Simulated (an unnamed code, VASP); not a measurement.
## Cross-check of AlFe2B2 between VASP and the unnamed code

Aim: how closely do two programs agree when they are given the same cell, functional and k mesh? The cell comes out of the VASP series on this material, whose earlier steps may have relaxed, scaled or displaced it; both programs get it as it stands.

Calculated with the unnamed code; plane waves, with VASP 6.6.1 beside it; relaxation of cell and atoms at PBEsol.

## 1. Set-up

It takes space group Cmmm (No. 65, orthorhombic). The conventional cell has a = 2.894 Å, b = 11.006 Å, c = 2.791 Å, α = 90.00°, β = 90.00°, γ = 90.00°. Nearest to Fe lie 6 B at 2.12 to 2.15 Å. Al has 2 B at 2.27 Å nearest. Nearest to B lie 2 B at 1.74 Å and 6 Fe at 2.12 to 2.15 Å and 1 Al at 2.27 Å. Farther neighbours are not listed.

Coordinates:

```xyz
5
Lattice="1.4468 -5.5032 0.0000 1.4468 5.5032 0.0000 0.0000 0.0000 2.7909" Properties=species:S:1:pos:R:3 pbc="T T T"
Fe    1.4468    1.6076    1.3955
Fe    1.4468   -1.6076    1.3955
Al    0.0000    0.0000    0.0000
B     1.4468    3.2377    0.0000
B     1.4468   -3.2377    0.0000
```

## 2. VASP: relaxation of cell and atoms, PBEsol

The relaxed volume is the usual yardstick between codes: its relative difference is about their pressure difference at one cell divided by the bulk modulus.

Lines of VASP's logs that name or quote its potential files are left out.

Contents of INCAR:

```
SYSTEM = AlFe2B2
PREC = Accurate
ENCUT = 450
EDIFF = 1E-06
NELM = 100
ISMEAR = 1
SIGMA = 0.1
LREAL = .FALSE.
ALGO = Normal
GGA = PS
NBANDS = 21
ISPIN = 2
MAGMOM = 3 3 0 0 0
LMAXMIX = 4
LORBIT = 11
LWAVE = .FALSE.
LCHARG = .FALSE.
KPAR = 4
IBRION = 2
NSW = 50
ISIF = 3
EDIFFG = -0.01
```

Contents of POSCAR:

```
AlFe2B2
1.0
    1.4467979162     -5.5032013923      0.0000000000
    1.4467979162      5.5032013923      0.0000000000
    0.0000000000      0.0000000000      2.7909249696
Fe Al B
2 1 2
Direct
    0.3539388093      0.6460611907      0.5000000000
    0.6460611907      0.3539388093      0.5000000000
    0.0000000000      0.0000000000      0.0000000000
    0.2058307451      0.7941692549      0.0000000000
    0.7941692549      0.2058307451      0.0000000000
```

Contents of KPOINTS:

```
Automatic mesh
0
Gamma
10 10 10
0 0 0
```

Potentials, in the order of the species: Fe, Al and B (PBE family, release 64).

On the command line:

```console
$ mpirun -np 4 vasp_std
```

Numbers of over 12 decimals in the logs are rounded to 6 here.

The log of the run:

```text
[banner, memory and clock lines left out]
running    4 mpi-ranks, on    1 nodes
 distrk:  each k-point on    1 cores,    4 groups
 distr:  one band on    1 cores,    1 groups

 POSCAR found type information on POSCAR FeAlB
 POSCAR found :  3 types and       5 ions
|                                                                             |
|               ----> ADVICE to this user running VASP <----                  |
|                                                                             |
|     You enforced a specific xc type in the INCAR file but a different       |
|     [... a line on the potential file left out ...]
|     I HOPE YOU KNOW WHAT YOU ARE DOING!                                     |
|                                                                             |

 LDA part: xc-table for (Slater+PW92), standard interpolation
 POSCAR, INCAR and KPOINTS ok, starting setup
 FFT: planning ... GRIDC
 FFT: planning ... GRID_SOFT
 FFT: planning ... GRID
 WAVECAR not read
 entering main loop
       N       E                     dE             d eps       ncg     rms          rms(c)
DAV:   1     0.134864350070E+03    0.13486E+03   -0.93455E+03 15760   0.113E+03
DAV:   2    -0.344864538962E+02   -0.16935E+03   -0.15916E+03 15659   0.273E+02
DAV:   3    -0.446553251974E+02   -0.10169E+02   -0.97397E+01 19163   0.792E+01
DAV:   4    -0.450013405309E+02   -0.34602E+00   -0.34460E+00 19558   0.140E+01
DAV:   5    -0.450113004630E+02   -0.99599E-02   -0.99557E-02 20165   0.221E+00    0.303E+01
DAV:   6    -0.472571624891E+02   -0.22459E+01   -0.76808E+01 20917   0.147E+02    0.299E+01
DAV:   7    -0.383164258495E+02    0.89407E+01   -0.44743E+01 19128   0.113E+02    0.644E+00
DAV:   8    -0.383428809112E+02   -0.26455E-01   -0.22429E+00 19863   0.118E+01    0.266E+00
DAV:   9    -0.382861651519E+02    0.56716E-01   -0.11234E-01 24801   0.502E+00    0.129E+00
DAV:  10    -0.382804966009E+02    0.56686E-02   -0.15952E-02 24669   0.145E+00    0.412E-01
DAV:  11    -0.382797466505E+02    0.74995E-03   -0.12506E-03 21622   0.400E-01    0.127E-01
DAV:  12    -0.382796916150E+02    0.55035E-04   -0.17410E-04 22956   0.126E-01    0.682E-02
DAV:  13    -0.382796612078E+02    0.30407E-04   -0.39791E-05 24523   0.785E-02    0.253E-02
DAV:  14    -0.382796604027E+02    0.80511E-06   -0.67139E-06 21592   0.242E-02
   1 F= -.38279660E+02 E0= -.38279880E+02  d E =-.382797E+02  mag=     2.3611
 curvature:   0.00 expect dE= 0.000E+00 dE for cont linesearch  0.000E+00
 trial: gam= 0.00000 g(F)=  0.784E-05 g(S)=  0.513E-04 ort = 0.000E+00 (trialstep = 0.100E+01)
 search vector abs. value=  0.591E-04
 reached required accuracy - stopping structural energy minimisation
```

Parts of OUTCAR (step 2):

```text
ion  position               nearest neighbor table
   1  0.354  0.646  0.500-   5 2.12   5 2.12   5 2.12   5 2.12   4 2.15   4 2.15   3 2.57   3 2.57
                             3 2.57   3 2.57   2 2.71   2 2.71
   2  0.646  0.354  0.500-   4 2.12   4 2.12   4 2.12   4 2.12   5 2.15   5 2.15   3 2.57   3 2.57
                             3 2.57   3 2.57   1 2.71   1 2.71
   3  0.000  0.000  0.000-   4 2.27   5 2.27   1 2.57   1 2.57   2 2.57   2 2.57   2 2.57   2 2.57
                             1 2.57   1 2.57
   4  0.206  0.794  0.000-   5 1.74   5 1.74   2 2.12   2 2.12   2 2.12   2 2.12   1 2.15   1 2.15
                             3 2.27
   5  0.794  0.206  0.000-   4 1.74   4 1.74   1 2.12   1 2.12   1 2.12   1 2.12   2 2.15   2 2.15
                             3 2.27

  LATTYP: Found a base centered orthorhombic cell.
 ALAT       =     2.8935958324
 B/A-ratio  =     3.8037111684
 C/A-ratio  =     0.9645178979

 Subroutine GETGRP returns: Found  8 space group operations
 (whereof  8 operations were pure point group operations)

The static configuration has the point symmetry D_2h.

 Found    186 irreducible k-points:

   k-points           NKPTS =    186   k-points in BZ     NKDIM =    186   number of bands    NBANDS=     21

   dimension x,y,z NGX =    40 NGY =   40 NGZ =   20
   dimension x,y,z NGXF=    80 NGYF=   80 NGZF=   40

   ENCUT  =  450.0 eV  33.07 Ry    5.75 a.u.   9.84  9.84  4.83*2*pi/ulx,y,z

   NELECT =      25.0000    total number of electrons

 k-points in reciprocal lattice and weights: Automatic mesh
   0.00000000  0.00000000  0.00000000       0.001
   0.10000000  0.00000000  0.00000000       0.004
   0.20000000  0.00000000  0.00000000       0.004
   0.30000000  0.00000000  0.00000000       0.004
   0.40000000  0.00000000  0.00000000       0.004
   0.50000000  0.00000000  0.00000000       0.002
   0.10000000  0.10000000  0.00000000       0.002
   0.20000000  0.10000000  0.00000000       0.004
   0.30000000  0.10000000  0.00000000       0.004
[...]
-0.40000000  0.40000000  0.50000000       0.002
   0.50000000  0.50000000  0.50000000       0.001

 average (electrostatic) potential at core
       1 -40.4675       2 -40.4675       3 -71.0669       4 -24.2796       5 -24.2796

 E-fermi :   8.7991

 spin component 1
 k-point     1 :       0.0000    0.0000    0.0000
  band No.  band energies     occupation
    ...
      9       7.2830      1.00000
     10       7.3568      1.00000
     11       7.4974      1.00000
     12       7.5998      1.00000
     13       7.7495      1.00000
     14       8.8084      0.42173
     15      10.5418     -0.00000
     16      12.8498      0.00000
     17      14.1353      0.00000
     18      14.6091      0.00000
    ...

 k-point     2 :       0.1000    0.0000    0.0000
  band No.  band energies     occupation
    ...
     10       7.3255      1.00000
     11       7.3751      1.00000
     12       7.6200      1.00000
     13       7.7090      1.00000
     14       8.6849      1.03428
     15      10.8638      0.00000
     16      11.9061      0.00000
     17      13.8793      0.00000
     18      14.9010      0.00000
     19      15.2920      0.00000
    ...

 k-point     3 :       0.2000    0.0000    0.0000
  band No.  band energies     occupation
    ...
     10       7.1769      1.00000
     11       7.2807      1.00000
     12       7.5966      1.00000
     13       7.6151      1.00000
     14       8.5219      1.00032
     15      10.3675     -0.00000
     16      11.6574      0.00000
     17      13.2846      0.00000
     18      14.7963      0.00000
     19      15.8246      0.00000
    ...

 k-point     4 :       0.3000    0.0000    0.0000
  band No.  band energies     occupation
    ...
     10       7.1019      1.00000
     11       7.3482      1.00000
     12       7.5663      1.00000
     13       7.5843      1.00000
     14       8.4349      1.00000
     15       9.1910     -0.00000
     16      12.6070      0.00000
     17      12.6831      0.00000
     18      13.6477      0.00000
     19      16.1558      0.00000
    ...

 k-point     5 :       0.4000    0.0000    0.0000
  band No.  band energies     occupation
    ...
     11       7.4758      1.00000
     12       7.5282      1.00000
     13       7.7783      1.00000
     14       8.3578      1.00000
     15       8.5800      1.00411
     16      11.8342      0.00000
     17      12.6734      0.00000
     18      13.7982      0.00000
     19      15.8039      0.00000
     20      18.1205      0.00000
    ...

 k-point     6 :       0.5000    0.0000    0.0000
  band No.  band energies     occupation
    ...
     11       7.3930      1.00000
     12       7.6162      1.00000
     13       8.0119      1.00000
     14       8.2461      1.00000
     15       8.3881      1.00000
     16      11.4023      0.00000
     17      12.3956      0.00000
     18      14.8412      0.00000
     19      14.9558      0.00000
     20      18.1061      0.00000
    ...

  Total        0.0400912      0.0421702      0.0439479      0.0000000      0.0000000      0.0000000
  in kB        1.4453003      1.5202492      1.5843346      0.0000000      0.0000000      0.0000000
  external PRESSURE =       1.5166281 kB  Pullay stress =       0.0000000 kB

  energy-cutoff  :      450.00
  volume of cell :       44.44
      direct lattice vectors                 reciprocal lattice vectors
     1.446797916 -5.503201392  0.000000000     0.345590766 -0.090856206  0.000000000
     1.446797916  5.503201392  0.000000000     0.345590766  0.090856206  0.000000000
     0.000000000  0.000000000  2.790924970     0.000000000  0.000000000  0.358304150

 POSITION                                       TOTAL-FORCE (eV/Angst)
 -----------------------------------------------------------------------------------
      1.44680      1.60761      1.39546         0.000000     -0.007537     -0.000000
      1.44680     -1.60761      1.39546         0.000000      0.007537     -0.000000
      0.00000      0.00000      0.00000         0.000000      0.000000     -0.000000
      1.44680      3.23775      0.00000         0.000000     -0.004943      0.000000
      1.44680     -3.23775      0.00000         0.000000      0.004943     -0.000000
 -----------------------------------------------------------------------------------
    total drift:                                0.000000     -0.000000      0.000000

  FREE ENERGIE OF THE ION-ELECTRON SYSTEM (eV)
  ---------------------------------------------------
  free  energy   TOTEN  =       -38.2796604027 eV

  energy  without entropy=      -38.2803185286  energy(sigma->0) =      -38.27987978

 reached required accuracy - stopping structural energy minimisation

 total charge
# of ion       s       p       d       tot
------------------------------------------
    1        0.438   0.673   6.586   7.698
    2        0.438   0.673   6.586   7.698
    3        0.367   0.435   0.000   0.802
    4        0.684   1.289   0.000   1.973
    5        0.684   1.289   0.000   1.973
--------------------------------------------------
tot          2.611   4.360  13.173  20.143

 magnetization (x)
# of ion       s       p       d       tot
------------------------------------------
    1        0.013   0.007   1.193   1.213
    2        0.013   0.007   1.193   1.213
    3       -0.006  -0.001   0.000  -0.008
    4       -0.007  -0.006   0.000  -0.013
    5       -0.007  -0.006   0.000  -0.013
--------------------------------------------------
tot          0.007   0.001   2.386   2.393

[... 6 further parts left out ...]
```

CONTCAR:

```
AlFe2B2
   1.00000000000000
     1.4467979162000000   -5.5032013923000003    0.0000000000000000
     1.4467979162000000    5.5032013923000003    0.0000000000000000
     0.0000000000000000    0.0000000000000000    2.7909249695999998
  Fe              Al              B
     2     1     2
Direct
     0.3539388092999971    0.6460611907000029    0.5000000000000000
     0.6460611907000029    0.3539388092999971    0.5000000000000000
     0.0000000000000000    0.0000000000000000    0.0000000000000000
     0.2058307451000019    0.7941692548999981    0.0000000000000000
     0.7941692548999981    0.2058307451000019    0.0000000000000000
```

The magnetic state follows from one typed start and may not be the lowest. LASPH is off, so gradient terms of the non-spherical density inside the spheres are left out; for open d or f shells this can shift gaps and moments. The PAW data sets were made with PBE, which is usual practice but a small mismatch for other functionals. The run keeps the 8 symmetry operations of its start, so it cannot find a distortion of lower symmetry.

(Part 1 of 2 ends here.)

[Lines on the potential files, build, host, timing and source positions are cut from VASP's logs without a mark.]

[Logs are printed without paths, hosts, clocks, repeated set-up lines and the standing remarks that a program may print on its own settings, such as how far it seeks lower states.]

[Hosts, paths, dates, database ids (printed as entryN), source tags and the programs' standing remarks are cut or masked in the printed files.]
